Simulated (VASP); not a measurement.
TaRu: equation of state with LDA

TaRu:

```
Ta Ru
1.0
     1.61951   -2.28106    0.00000
     1.61951    2.28106    0.00000
     0.00000    0.00000    4.12673
Ta Ru
1 1
Direct
  0.50000 0.50000 0.50000
  0.00000 0.00000 0.00000
```

The cell comes from a database or a generator and needn't be the stable form of this composition.

```yaml
Program: VASP 6.6.1
Task: equation of state
Functional: LDA
Potentials_or_basis: VASP PAW LDA potentials, release 64 (Ta_pv, Ru_pv)
Cutoff: 520 eV
k_mesh: 8 × 8 × 6
Occupations: fermi-dirac, width 0.05 eV
Spin: no spin polarisation
```

The equilibrium volume is 15.26 Å³/atom, the bulk modulus at fixed shape and positions is 277 GPa and the pressure derivative of the bulk modulus is 4.3 (rough: it moves with the points fitted).

Energy against volume, from the lowest point:
| volume (Å³/atom) | energy (meV/atom) |
| --- | --- |
| 14.635 | 23.63 |
| 14.940 | 5.92 |
| 15.245 | 0.00 |
| 15.550 | 4.67 |
| 15.855 | 18.90 |

All runs of the series together: 2.8 min on 1 thread of Intel(R) Xeon(R) Platinum 8259CL CPU @ 2.50GHz (Skylake/Cascade Lake) (shared host).

Caveat: the cell was scaled at fixed shape and fractional positions, which overstates the stiffness of a crystal with free parameters, most of all of layers and chains. Spin-orbit coupling is left out, which matters for the levels of Ta.
